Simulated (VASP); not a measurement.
# Na2WO4 (Fd-3m) in VASP: single point with r2SCAN

Aim: the single point of Na2WO4 with r2SCAN.

All numbers are computed with VASP 6.6.1; they aren't measurements. Logs are shortened: lines on timing, memory, paths and dates and some standing lists are left out, and cuts for length are marked.

### 1 The cell of the first run

Symmetry: Fd-3m, No. 227, cubic system. The conventional cell has a = 9.265 Å, b = 9.265 Å, c = 9.265 Å, α = 90.00°, β = 90.00°, γ = 90.00°. Within 3.3 Å of Na (site symmetry -3m) lie 6 O at 2.45 Å and 6 Na at 3.28 Å. Within 2.4 Å of W (site symmetry -43m) lie 4 O at 1.79 Å. Within 2.5 Å of O (site symmetry 3m) lie 1 W at 1.79 Å and 3 Na at 2.45 Å.

### 2 Single point, r2SCAN

Input file POSCAR:

```
Na2WO4
1.0
    0.0000000000      4.6327374900      4.6327374900
    4.6327374900      0.0000000000      4.6327374900
    4.6327374900      4.6327374900      0.0000000000
Na W O
4 2 8
Direct
    0.6250000000      0.6250000000      0.6250000000
    0.1250000000      0.6250000000      0.6250000000
    0.6250000000      0.6250000000      0.1250000000
    0.6250000000      0.1250000000      0.6250000000
    0.0000000000      0.0000000000      0.0000000000
    0.2500000000      0.2500000000      0.2500000000
    0.8885484963      0.8885484963      0.8885484963
    0.9156454888      0.3614515037      0.3614515037
    0.8885484963      0.8885484963      0.3343545112
    0.3614515037      0.9156454888      0.3614515037
    0.3343545112      0.8885484963      0.8885484963
    0.3614515037      0.3614515037      0.3614515037
    0.8885484963      0.3343545112      0.8885484963
    0.3614515037      0.3614515037      0.9156454888
```

Input file INCAR.step1:

```
PREC     = Accurate       # precision mode
ENCUT    = 520            # plane-wave cutoff, eV
ISMEAR   = -1             # smearing method
SIGMA    = 0.02           # smearing width, eV
LREAL    = False          # projectors in reciprocal space
LASPH    = True           # aspherical terms in the spheres
NELM     = 60             # most SCF steps
NBANDS   = 65             # bands
GGA      = PE             # functional
ALGO     = Normal         # electronic algorithm
EDIFF    = 1E-4           # SCF threshold, eV
LWAVE    = True           # write WAVECAR
LCHARG   = False          # write CHGCAR
```

Input file INCAR.step2:

```
PREC     = Accurate       # precision mode
ENCUT    = 520            # plane-wave cutoff, eV
EDIFF    = 1E-6           # SCF threshold, eV
ISMEAR   = -1             # smearing method
SIGMA    = 0.02           # smearing width, eV
LREAL    = False          # projectors in reciprocal space
LASPH    = True           # aspherical terms in the spheres
NELM     = 60             # most SCF steps
ALGO     = Normal         # electronic algorithm
ISIF     = 2              # what is computed and relaxed
LWAVE    = False          # write WAVECAR
LCHARG   = False          # write CHGCAR
METAGGA  = R2SCAN         # meta-GGA
LMIXTAU  = True         
NBANDS   = 65             # bands
ISTART   = 1
```

Input file KPOINTS:

```
Automatic mesh
0
Gamma
  6 6 6
```

Potentials or basis: VASP PAW PBE potentials, release 64 (Na_pv, W_sv, O).

Command:

```console
cat potpaw_PBE.64/Na_pv/POTCAR potpaw_PBE.64/W_sv/POTCAR potpaw_PBE.64/O/POTCAR > POTCAR
cp INCAR.step1 INCAR
mpirun -np 1 vasp_std > vasp.out
cp INCAR.step2 INCAR
mpirun -np 1 vasp_std > vasp.out
```

OUTCAR:

```text
PREC = Accurate
   ENCUT = 520
   EDIFF = 1E-6
   ISMEAR = -1
   LREAL = False
   LASPH = True
   NELM = 60
   ISIF = 2
   METAGGA = R2SCAN
   ISTART = 1

 ion  position               nearest neighbor table
   1  0.625  0.625  0.625-
   2  0.125  0.625  0.625-
   3  0.625  0.625  0.125-
   4  0.625  0.125  0.625-
   5  0.000  0.000  0.000-   7 1.79   9 1.79  11 1.79  13 1.79
   6  0.250  0.250  0.250-  12 1.79  10 1.79   8 1.79  14 1.79
   7  0.889  0.889  0.889-   5 1.79
   8  0.916  0.361  0.361-   6 1.79
   9  0.889  0.889  0.334-   5 1.79
  10  0.361  0.916  0.361-   6 1.79
  11  0.334  0.889  0.889-   5 1.79
  12  0.361  0.361  0.361-   6 1.79
  13  0.889  0.334  0.889-   5 1.79
  14  0.361  0.361  0.916-   6 1.79

  LATTYP: Found a face centered cubic cell.
 ALAT       =     9.2654749800

  Lattice vectors:

 A1 = (   0.0000000000,   4.6327374900,   4.6327374900)
 A2 = (   4.6327374900,   0.0000000000,   4.6327374900)
 A3 = (   4.6327374900,   4.6327374900,   0.0000000000)

Analysis of symmetry for initial positions (statically):
=====================================================================
 Subroutine PRICEL returns:
 Original cell was already a primitive cell.

 Routine SETGRP: Setting up the symmetry group for a
 face centered cubic supercell.

 Subroutine GETGRP returns: Found 48 space group operations
 (whereof 24 operations were pure point group operations)
 out of a pool of 48 trial point group operations.

The static configuration has the point symmetry T_d .
 The point group associated with its full space group is O_h .

Analysis of symmetry for dynamics (positions and initial velocities):
=====================================================================
 Subroutine PRICEL returns:
 Original cell was already a primitive cell.

 Routine SETGRP: Setting up the symmetry group for a
 face centered cubic supercell.

 Subroutine GETGRP returns: Found 48 space group operations
 (whereof 24 operations were pure point group operations)
 out of a pool of 48 trial point group operations.

The dynamic configuration has the point symmetry T_d .
 The point group associated with its full space group is O_h .

 Subroutine INISYM returns: Found 48 space group operations
[... 122 lines left out ...]
   PSTRESS=    0.0 pullay stress
   NELECT =     104.0000    total number of electrons
   NUPDOWN=      -1.0000    fix difference up-down
   EMIN   =  10.00;   EMAX   =-10.00  energy-range for DOS
   EFERMI =   0.00;   METHOD = LEGACY
   ISMEAR =    -1;   SIGMA  =   0.02  broadening in eV -4-tet -1-fermi 0-gaus
   EFERMI_NEDOS =   21; number of points for ismear=-14 and -15
   IALGO  =     38    algorithm
   IMIX   =      4    mixing-type and parameters
     AMIX     =   0.40;   BMIX     =  1.00
     AMIX_MAG =   1.60;   BMIX_MAG =  1.00
  volume/ion in A,a.u.               =      14.20        95.85
  Fermi-wavevector in a.u.,A,eV,Ry     =   1.318980  2.492511 23.670172  1.739709
  Thomas-Fermi vector in A             =   2.448911
   LORBIT       =      0    0 simple, 1 ext, 2 COOP (PROOUT), +10 PAW based schemes
   METAGGA = R2SCAN    functional components
   LHFCALC =     F    Hartree Fock is set to
   AEXX    =    0.0000 exact exchange contribution
   IVDW    =     0    specifies the selected vdW correction
   LEPSILON=     F    determine dielectric tensor
   LRPA    =     F    only Hartree local field effects (RPA)
 non-spin polarized calculation
  energy-cutoff  :      520.00
  volume of cell :      198.86
 maximum number of plane-waves:      5396
 NGX is ok and might be reduce to    50
   NGX = 25   NGY = 25   NGZ = 25

 number of electron     103.9999970 magnetization

 Free energy of the ion-electron system (eV)
  ---------------------------------------------------
  ext. energy  EPLUGINS =         0.00000000
  ---------------------------------------------------
  free energy    TOTEN  =      -197.15284821 eV

  energy without entropy =     -197.15284821  energy(sigma->0) =     -197.15284821

 E-fermi :   0.1900     XC(G=0): -10.0156

 val. band max:       -0.2313637728   @ k =   0.0000   0.0000   0.0000
 cond. band min:       5.3780394300   @ k =   0.0000   0.0000   0.0000
 fundamental gap:      5.6094032028
 Fermi energy:         0.1900388709

 k-point     1 :       0.0000    0.0000    0.0000
  band No.  band energies     occupation
      1     -75.0765      2.00000
      2     -75.0762      2.00000
      3     -38.8274      2.00000
      4     -38.8274      2.00000
      5     -38.8274      2.00000
      6     -38.8225      2.00000
[... 1061 lines left out ...]
     63       8.5218      0.00000
     64       8.5218      0.00000
 [bands above 64 left out]

------------------------ aborting loop because EDIFF is reached ----------------------------------------

  FORCE on cell =-STRESS in cart. coord.  units (eV):
  Direction    XX          YY          ZZ          XY          YZ          ZX
  --------------------------------------------------------------------------------------
  -------------------------------------------------------------------------------------
  Total       -1.6190160     -1.6190160     -1.6190160      0.0000000      0.0000000      0.0000000
  in kB      -13.0442365    -13.0442365    -13.0442365      0.0000000      0.0000000      0.0000000
  external PRESSURE =     -13.0442365 kB  Pullay stress =       0.0000000 kB

 VOLUME and BASIS-vectors are now :
 -----------------------------------------------------------------------------
  energy-cutoff  :      520.00
  volume of cell :      198.86
      direct lattice vectors                 reciprocal lattice vectors
     0.000000000  4.632737490  4.632737490    -0.107927548  0.107927548  0.107927548
     4.632737490  0.000000000  4.632737490     0.107927548 -0.107927548  0.107927548
     4.632737490  4.632737490  0.000000000     0.107927548  0.107927548 -0.107927548

 POSITION                                       TOTAL-FORCE (eV/Angst)
 -----------------------------------------------------------------------------------
      5.79092      5.79092      5.79092         0.000000     -0.000000     -0.000000
      5.79092      3.47455      3.47455         0.000000     -0.000000     -0.000000
      3.47455      3.47455      5.79092         0.000000     -0.000000     -0.000000
      3.47455      5.79092      3.47455         0.000000     -0.000000     -0.000000
      0.00000      0.00000      0.00000         0.000000     -0.000000     -0.000000
      2.31637      2.31637      2.31637         0.000000     -0.000000     -0.000000
      8.23282      8.23282      8.23282        -0.310823     -0.310823     -0.310823
      3.34902      5.91646      5.91646         0.310823     -0.310823     -0.310823
      5.66539      5.66539      8.23282         0.310823      0.310823     -0.310823
      5.91646      3.34902      5.91646        -0.310823      0.310823     -0.310823
      8.23282      5.66539      5.66539        -0.310823      0.310823      0.310823
      3.34902      3.34902      3.34902         0.310823      0.310823      0.310823
      5.66539      8.23282      5.66539         0.310823     -0.310823      0.310823
      5.91646      5.91646      3.34902        -0.310823     -0.310823      0.310823
 -----------------------------------------------------------------------------------
    total drift:                                0.000000      0.000000      0.000000

  FREE ENERGIE OF THE ION-ELECTRON SYSTEM (eV)
  ---------------------------------------------------
  free  energy   TOTEN  =      -197.1528482105 eV

  energy  without entropy=     -197.1528482104  energy(sigma->0) =     -197.15284821
```

It took 19 min on 1 thread of Intel Xeon 8259CL, shared host; peak memory 0.48 GiB.

What came out:

| Item | Value |
| --- | --- |
| Free energy | -197.1528 eV |
| Pressure | -1.3 GPa |
| Largest force | 0.538 eV/Å |
| Band gap on the k mesh | 5.61 eV |

Forces on the atoms (eV/Å):
```
Na   0.000  0.000  0.000
Na   0.000  0.000  0.000
Na   0.000  0.000  0.000
Na   0.000  0.000  0.000
W    0.000  0.000  0.000
W    0.000  0.000  0.000
O   -0.311 -0.311 -0.311
O    0.311 -0.311 -0.311
O    0.311  0.311 -0.311
O   -0.311  0.311 -0.311
O   -0.311  0.311  0.311
O    0.311  0.311  0.311
O    0.311 -0.311  0.311
O   -0.311 -0.311  0.311
```

Caveat: the PAW data sets were made with another functional, which shifts forces and pressure a little; spin-orbit coupling is left out, which moves the levels of the heavy elements.
